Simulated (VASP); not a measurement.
# Ga2Cu (P4/mmm) in VASP: further runs

Runs on Ga2Cu. Level: PBEsol. Tasks: single point.

All numbers are computed with VASP 6.6.1; they aren't measurements. Logs are shortened: lines on timing, memory, paths and dates and some standing lists are left out, and cuts for length are marked.

## (1) The cell of the first run

It takes space group P4/mmm (No. 123, tetragonal). The conventional cell has a = 2.778 Å, b = 2.778 Å, c = 5.915 Å, α = 90.00°, β = 90.00°, γ = 90.00°. Ga (site symmetry 4mm) has 6 Ga at 2.53 to 3.38 Å and 4 Cu at 2.59 Å within 3.4 Å. Within 3.4 Å of Cu (site symmetry 4/mmm) lie 8 Ga at 2.59 Å and 4 Cu at 2.78 Å.

## (2) Single point, PBEsol (uniaxial strain along c: +3.0 %, then relaxed in part)

File INCAR:

```
PREC = Accurate ; ENCUT = 520
EDIFF = 1E-6 ; ISMEAR = 0
SIGMA = 0.1 ; LREAL = F
LASPH = T ; NELM = 60
ALGO = Fast ; ISIF = 2
LWAVE = F ; LCHARG = F
GGA = PS ; NBANDS = 26
```

File KPOINTS:

```
regular mesh
0
Gamma
  16 16 8
```

File POSCAR:

```
Ga2Cu
1.0
    2.7779964537      0.0000000000      0.0000000000
    0.0000000000      2.7779964537      0.0000000000
    0.0000000000      0.0000000000      5.9148425970
Ga Cu
2 1
Direct
    0.5000000000      0.5000000000      0.2857823818
    0.5000000000      0.5000000000      0.7142176182
    0.0000000000      0.0000000000      0.0000000000
```

Potentials or basis: VASP PAW PBE potentials, release 64 (Ga_d, Cu).

On the command line:

```
cat potpaw_PBE.64/Ga_d/POTCAR potpaw_PBE.64/Cu/POTCAR > POTCAR
mpirun -np 1 vasp_std > vasp.out
```

OUTCAR:

```text
PREC = Accurate
   ENCUT = 520
   EDIFF = 1E-6
   ISMEAR = 0
   LREAL = F
   LASPH = T
   NELM = 60
   ISIF = 2
   GGA = PS

 ion  position               nearest neighbor table
   1  0.500  0.500  0.286-   2 2.53   3 2.59   3 2.59   3 2.59   3 2.59
   2  0.500  0.500  0.714-   1 2.53   3 2.59   3 2.59   3 2.59   3 2.59
   3  0.000  0.000  0.000-   1 2.59   2 2.59   1 2.59   2 2.59   1 2.59   2 2.59   1 2.59   2 2.59

  LATTYP: Found a simple tetragonal cell.
 ALAT       =     2.7779964537
 C/A-ratio  =     2.1291757191

  Lattice vectors:

 A1 = (   2.7779964537,   0.0000000000,   0.0000000000)
 A2 = (   0.0000000000,   2.7779964537,   0.0000000000)
 A3 = (   0.0000000000,   0.0000000000,   5.9148425970)

Analysis of symmetry for initial positions (statically):
=====================================================================
 Subroutine PRICEL returns:
 Original cell was already a primitive cell.

 Routine SETGRP: Setting up the symmetry group for a
 simple tetragonal supercell.

 Subroutine GETGRP returns: Found 16 space group operations
 (whereof 16 operations were pure point group operations)
 out of a pool of 16 trial point group operations.

The static configuration has the point symmetry D_4h.

Analysis of symmetry for dynamics (positions and initial velocities):
=====================================================================
 Subroutine PRICEL returns:
 Original cell was already a primitive cell.

 Routine SETGRP: Setting up the symmetry group for a
 simple tetragonal supercell.

 Subroutine GETGRP returns: Found 16 space group operations
 (whereof 16 operations were pure point group operations)
 out of a pool of 16 trial point group operations.

The dynamic configuration has the point symmetry D_4h.

 Subroutine INISYM returns: Found 16 space group operations
 (whereof 16 operations are pure point group operations),
 and found     1 'primitive' translations

----------------------------------------------------------------------------------------

                                     Primitive cell

  volume of cell :      45.6464

  direct lattice vectors                    reciprocal lattice vectors
     2.777996454  0.000000000  0.000000000     0.359971662  0.000000000  0.000000000
     0.000000000  2.777996454  0.000000000     0.000000000  0.359971662  0.000000000
     0.000000000  0.000000000  5.914842597     0.000000000  0.000000000  0.169066207

[... 71 lines left out ...]
   dimension x,y,z NGXF=    48 NGYF=   48 NGZF=   96
   ions per type =               2   1
   NGX,Y,Z   is equivalent  to a cutoff of  14.36, 14.36, 13.49 a.u.
   NGXF,Y,Z  is equivalent  to a cutoff of  28.73, 28.73, 26.98 a.u.
 SYSTEM =  unknown system
   PREC   = accura    normal or accurate (medium, high low for compatibility)
   ISTART =      0    job   : 0-new  1-cont  2-samecut
   ICHARG =      2    charge: 1-file 2-atom 10-const
   ISPIN  =      1    spin polarized calculation?
   LNONCOLLINEAR =      F non collinear calculations
   LSORBIT =      F    spin-orbit coupling
   LASPH  =      T    aspherical Exc in radial PAW
   ENCUT  =  520.0 eV  38.22 Ry    6.18 a.u.   5.17  5.17 11.00*2*pi/ulx,y,z
   NELM   =     60;   NELMIN=  2; NELMDL= -5     # of ELM steps
   EDIFF  = 0.1E-05   stopping-criterion for ELM
   LREAL  =      F    real-space projection
[... 7 lines left out ...]
   TEBEG  =    0.0;   TEEND  =   0.0 temperature during run
   PSTRESS=    0.0 pullay stress
   NELECT =      37.0000    total number of electrons
   NUPDOWN=      -1.0000    fix difference up-down
   EMIN   =  10.00;   EMAX   =-10.00  energy-range for DOS
   EFERMI =   0.00;   METHOD = LEGACY
   ISMEAR =     0;   SIGMA  =   0.10  broadening in eV -4-tet -1-fermi 0-gaus
   EFERMI_NEDOS =   21; number of points for ismear=-14 and -15
   IALGO  =     68    algorithm
   IMIX   =      4    mixing-type and parameters
     AMIX     =   0.40;   BMIX     =  1.00
     AMIX_MAG =   1.60;   BMIX_MAG =  1.00
  volume/ion in A,a.u.               =      15.22       102.68
  Fermi-wavevector in a.u.,A,eV,Ry     =   1.526417  2.884510 31.700882  2.329949
  Thomas-Fermi vector in A             =   2.634453
   LORBIT       =      0    0 simple, 1 ext, 2 COOP (PROOUT), +10 PAW based schemes
   GGA     = PS    functional components
   LHFCALC =     F    Hartree Fock is set to
   AEXX    =    0.0000 exact exchange contribution
   IVDW    =     0    specifies the selected vdW correction
   LEPSILON=     F    determine dielectric tensor
   LRPA    =     F    only Hartree local field effects (RPA)
 non-spin polarized calculation
 RMM-DIIS sequential band-by-band and
 Gauss-broadening in eV      SIGMA  =   0.10
  energy-cutoff  :      520.00
  volume of cell :       45.65
 maximum number of plane-waves:      1270
 NGX is ok and might be reduce to    24
   NGX = 11   NGY = 11   NGZ = 21

 number of electron      37.0000011 magnetization

 Free energy of the ion-electron system (eV)
  ---------------------------------------------------
  ext. energy  EPLUGINS =         0.00000000
  ---------------------------------------------------
  free energy    TOTEN  =       -11.30689840 eV

  energy without entropy =      -11.30186416  energy(sigma->0) =      -11.30438128

 E-fermi :   6.7628     XC(G=0): -11.9615

 val. band max:        6.7601014226   @ k =   0.2500   0.2500   0.3750
 cond. band min:       6.7636494428   @ k =   0.3125   0.0625   0.3750
 fundamental gap:      0.0035480202
 Fermi energy:         6.7628218963

 k-point     1 :       0.0000    0.0000    0.0000
  band No.  band energies     occupation
      1      -8.4697      2.00000
      2      -8.4530      2.00000
      3      -8.4275      2.00000
      4      -8.1434      2.00000
      5      -8.1373      2.00000
      6      -8.1373      2.00000
[... 685 lines left out ...]
     25      18.3405      0.00000
     26      18.6538      0.00000

 [... further k-points ...]
[... 5 lines left out ...]
  --------------------------------------------------------------------------------------
  -------------------------------------------------------------------------------------
  Total        0.0337702      0.0337702     -1.1390108      0.0000000      0.0000000      0.0000000
  in kB        1.1853265      1.1853265    -39.9789941      0.0000000      0.0000000      0.0000000
  external PRESSURE =     -12.5361137 kB  Pullay stress =       0.0000000 kB

 VOLUME and BASIS-vectors are now :
 -----------------------------------------------------------------------------
  energy-cutoff  :      520.00
  volume of cell :       45.65
      direct lattice vectors                 reciprocal lattice vectors
     2.777996454  0.000000000  0.000000000     0.359971662  0.000000000  0.000000000
     0.000000000  2.777996454  0.000000000     0.000000000  0.359971662  0.000000000
     0.000000000  0.000000000  5.914842597     0.000000000  0.000000000  0.169066207

 POSITION                                       TOTAL-FORCE (eV/Angst)
 -----------------------------------------------------------------------------------
      1.38900      1.38900      1.69036         0.000000      0.000000      0.019505
      1.38900      1.38900      4.22448         0.000000     -0.000000     -0.019505
      0.00000      0.00000      0.00000         0.000000     -0.000000      0.000000
 -----------------------------------------------------------------------------------
    total drift:                                0.000000     -0.000000      0.000000

  FREE ENERGIE OF THE ION-ELECTRON SYSTEM (eV)
  ---------------------------------------------------
  free  energy   TOTEN  =       -11.3068983953 eV

  energy  without entropy=      -11.3018641614  energy(sigma->0) =      -11.30438128
```

stdout:

```text
POSCAR found type information on POSCAR GaCu
 POSCAR found :  2 types and       3 ions
 scaLAPACK will be used
 -----------------------------------------------------------------------------
|                                                                             |
|                                                                             |
|     You enforced a specific xc type in the INCAR file but a different       |
|     I HOPE YOU KNOW WHAT YOU ARE DOING!                                     |
|                                                                             |
 -----------------------------------------------------------------------------

 LDA part: xc-table for (Slater+PW92), standard interpolation
 POSCAR, INCAR and KPOINTS ok, starting setup
 FFT: planning ... GRIDC
 FFT: planning ... GRID_SOFT
 FFT: planning ... GRID
 WAVECAR not read
 entering main loop
WARNING in EDDRMM: call to ZHEGV failed, returncode =   8  4     24
```

It took 6.4 min on 1 thread of Oxide Virtual Turin-like, shared host; peak memory 0.33 GiB.

What came out:

| Item | Value |
| --- | --- |
| Free energy | -11.3069 eV |
| Pressure | -1.3 GPa |
| Largest force | 0.020 eV/Å |
| Band gap on the k mesh | zero (an odd number of electrons rules out a gap without spin polarisation) |

Forces in eV/Å, atoms in the order of the input:
```
Ga   0.000  0.000  0.020
Ga   0.000  0.000 -0.020
Cu   0.000  0.000  0.000
```

Stress tensor (GPa, compression positive):
```
 0.12  0.00  0.00
 0.00  0.12  0.00
 0.00  0.00 -4.00
```

Levels at points of the mesh, in eV from the Fermi level:
```
           k point  band 15  band 16  band 17  band 18  band 19  band 20  band 21  band 22
(0.00, 0.00, 0.00)    -3.47    -3.43    -3.43    -3.06     5.38     7.04     7.04     8.63
(0.50, 0.00, 0.00)    -3.51    -3.31    -2.53    -2.43    -2.38    -0.94     1.88     9.90
(0.50, 0.50, 0.00)    -2.70    -2.07    -2.07    -1.50     1.49     2.40     2.40     2.54
(0.00, 0.00, 0.50)    -3.44    -3.44    -3.06    -1.84     0.39     8.05     8.05     8.64
(0.50, 0.00, 0.50)    -3.96    -3.53    -3.51    -3.31    -2.06     3.35     3.51     5.65
(0.50, 0.50, 0.50)    -2.70    -1.86    -1.10    -1.10     0.28     0.28     1.12     3.10
```

Caveat: the cell differs from its parent crystal (uniaxial strain along c: +3.0 %, then relaxed in part); the PAW data sets were made with another functional, which shifts forces and pressure a little.

## (3) Single point, PBEsol (uniaxial strain along c: +3.0 %)

File INCAR:

```
PREC = Accurate
ENCUT = 520
EDIFF = 1E-7
ISMEAR = 0
SIGMA = 0.1
LREAL = False
LASPH = True
NELM = 100
ALGO = Fast
ISIF = 2
LWAVE = False
LCHARG = True
GGA = PS
LELF = True
LVHAR = True
NBANDS = 26
```

File KPOINTS:

```
Automatic mesh
0
Gamma
  16 16 8
```

File POSCAR:

```
Ga2Cu
1.0
    2.7830275771      0.0000000000      0.0000000000
    0.0000000000      2.7830275771      0.0000000000
    0.0000000000      0.0000000000      5.9148425970
Ga Cu
2 1
Direct
    0.5000000000      0.5000000000      0.2844659618
    0.5000000000      0.5000000000      0.7155340382
    0.0000000000      0.0000000000      0.0000000000
```

Potentials or basis: VASP PAW PBE potentials, release 64 (Ga_d, Cu).

On the command line:

```
cat potpaw_PBE.64/Ga_d/POTCAR potpaw_PBE.64/Cu/POTCAR > POTCAR
mpirun -np 1 vasp_std > vasp.out
```

Wall time 7.8 min (1 thread of Oxide Virtual Turin-like, shared host); peak memory 0.33 GiB.

The run converged. Its results:

| Property | Result |
| --- | --- |
| Free energy | -11.3062 eV |
| Pressure | -1.3 GPa |
| Largest force | 0.093 eV/Å |
| Band gap on the k mesh | zero (an odd number of electrons rules out a gap without spin polarisation) |

Forces on the atoms (eV/Å):
```
Ga   0.000  0.000  0.093
Ga   0.000  0.000 -0.093
Cu   0.000  0.000  0.000
```

Stress tensor (GPa, compression positive):
```
 0.10  0.00  0.00
 0.00  0.10  0.00
 0.00  0.00 -4.20
```

Levels at points of the mesh, in eV from the Fermi level:
```
           k point  band 15  band 16  band 17  band 18  band 19  band 20  band 21  band 22
(0.00, 0.00, 0.00)    -3.45    -3.44    -3.44    -3.07     5.38     6.99     6.99     8.69
(0.50, 0.00, 0.00)    -3.52    -3.32    -2.52    -2.43    -2.35    -0.94     1.91     9.86
(0.50, 0.50, 0.00)    -2.70    -2.07    -2.07    -1.48     1.46     2.40     2.40     2.52
(0.00, 0.00, 0.50)    -3.44    -3.44    -3.07    -1.79     0.39     7.98     7.98     8.63
(0.50, 0.00, 0.50)    -3.96    -3.52    -3.51    -3.32    -2.07     3.37     3.49     5.68
(0.50, 0.50, 0.50)    -2.70    -1.84    -1.13    -1.13     0.32     0.32     1.09     3.06
```

Caveat: the cell differs from its parent crystal (uniaxial strain along c: +3.0 %); the PAW data sets were made with another functional, which shifts forces and pressure a little.

## (4) Single point, PBEsol (uniaxial strain along c: +4.5 %, then relaxed in part)

File INCAR:

```
SYSTEM = Ga2Cu
ALGO = Fast ; EDIFF = 1E-6
ENCUT = 520 ; GGA = PS
ISIF = 2 ; ISMEAR = 0
LASPH = .TRUE. ; LCHARG = .FALSE.
LREAL = .FALSE. ; LWAVE = .FALSE.
NBANDS = 26 ; NELM = 100
PREC = Accurate ; SIGMA = 0.1
```

File KPOINTS:

```
k-points
0
G
  16 16 8
  0 0 0
```

File POSCAR:

```
Ga2Cu
1.0
    2.7674794214      0.0000000000      0.0000000000
    0.0000000000      2.7674794214      0.0000000000
    0.0000000000      0.0000000000      6.0009810815
Ga Cu
2 1
Direct
    0.5000000000      0.5000000000      0.2867367971
    0.5000000000      0.5000000000      0.7132632029
    0.0000000000      0.0000000000      0.0000000000
```

On the command line:

```
cat potpaw_PBE.64/Ga_d/POTCAR potpaw_PBE.64/Cu/POTCAR > POTCAR
mpirun -np 1 vasp_std > vasp.out
```

Wall time 8.2 min (1 thread of Oxide Virtual Turin-like, shared host); peak memory 0.32 GiB.

Results (log left out):

```
Free energy            : -11.2860 eV
Pressure               : -2.0 GPa
Largest force          : 0.021 eV/Å
Band gap on the k mesh : zero (an odd number of electrons rules out a gap without spin polarisation)
```

Forces on the atoms (eV/Å):
```
Ga   0.000  0.000  0.021
Ga   0.000  0.000 -0.021
Cu   0.000  0.000  0.000
```

Stress tensor (GPa, compression positive):
```
 0.12  0.00  0.00
 0.00  0.12  0.00
 0.00  0.00 -6.29
```

Levels at points of the mesh, in eV from the Fermi level:
```tsv
k point	band 14	band 15	band 16	band 17	band 18	band 19	band 20	band 21	band 22	band 23
(0.00, 0.00, 0.00)	-4.29	-3.50	-3.39	-3.39	-3.02	4.94	7.22	7.22	8.14	10.82
(0.50, 0.00, 0.00)	-4.04	-3.47	-3.28	-2.61	-2.39	-2.36	-1.03	1.80	9.54	11.06
(0.50, 0.50, 0.00)	-3.45	-2.65	-1.98	-1.98	-1.42	1.45	2.30	2.30	2.63	3.35
(0.00, 0.00, 0.50)	-4.29	-3.40	-3.40	-3.02	-2.04	0.10	8.21	8.21	8.74	8.74
(0.50, 0.00, 0.50)	-4.29	-3.95	-3.54	-3.47	-3.28	-2.02	3.20	3.28	5.38	5.49
(0.50, 0.50, 0.50)	-3.44	-2.65	-1.76	-1.04	-1.04	0.27	0.27	1.17	3.18	3.44
```

Caveat: the cell differs from its parent crystal (uniaxial strain along c: +4.5 %, then relaxed in part); the stress differs along the axes, from -6 to 0 GPa; the PAW data sets were made with another functional, which shifts forces and pressure a little.

## (5) The runs side by side

| cell | further INCAR settings | gap on the mesh (eV) | pressure (GPa) | largest force (eV/Å) |
| --- | --- | --- | --- | --- |
| a = 2.778, b = 2.778, c = 5.915 Å, 3 atoms, atomic positions A | ALGO = Fast; EDIFF = 1e-06; NBANDS = 26 | none | -1.3 | 0.02 |
| a = 2.783, b = 2.783, c = 5.915 Å, 3 atoms, atomic positions B | ALGO = Fast; EDIFF = 1e-07; NBANDS = 26 | none | -1.3 | 0.09 |
| a = 2.767, b = 2.767, c = 6.001 Å, 3 atoms, atomic positions C | ALGO = Fast; EDIFF = 1e-06; NBANDS = 26 | none | -2.0 | 0.02 |

Alike in all rows: task single point; level PBEsol; potentials or basis VASP PAW PBE potentials, release 64 (Ga_d, Cu); no spin polarisation; k mesh 16 × 16 × 8; cutoff (eV) 520; smearing gaussian 0.1 eV.

Caveats: the PAW data sets were made with another functional, which shifts forces and pressure a little; the stress differs along the axes, from -6 to 0 GPa (at least some runs).

Total energies depend on the potentials used, so only differences within one code and one set of settings carry meaning.

The gap in the log of VASP goes by the Fermi energy; the results here count the filled bands.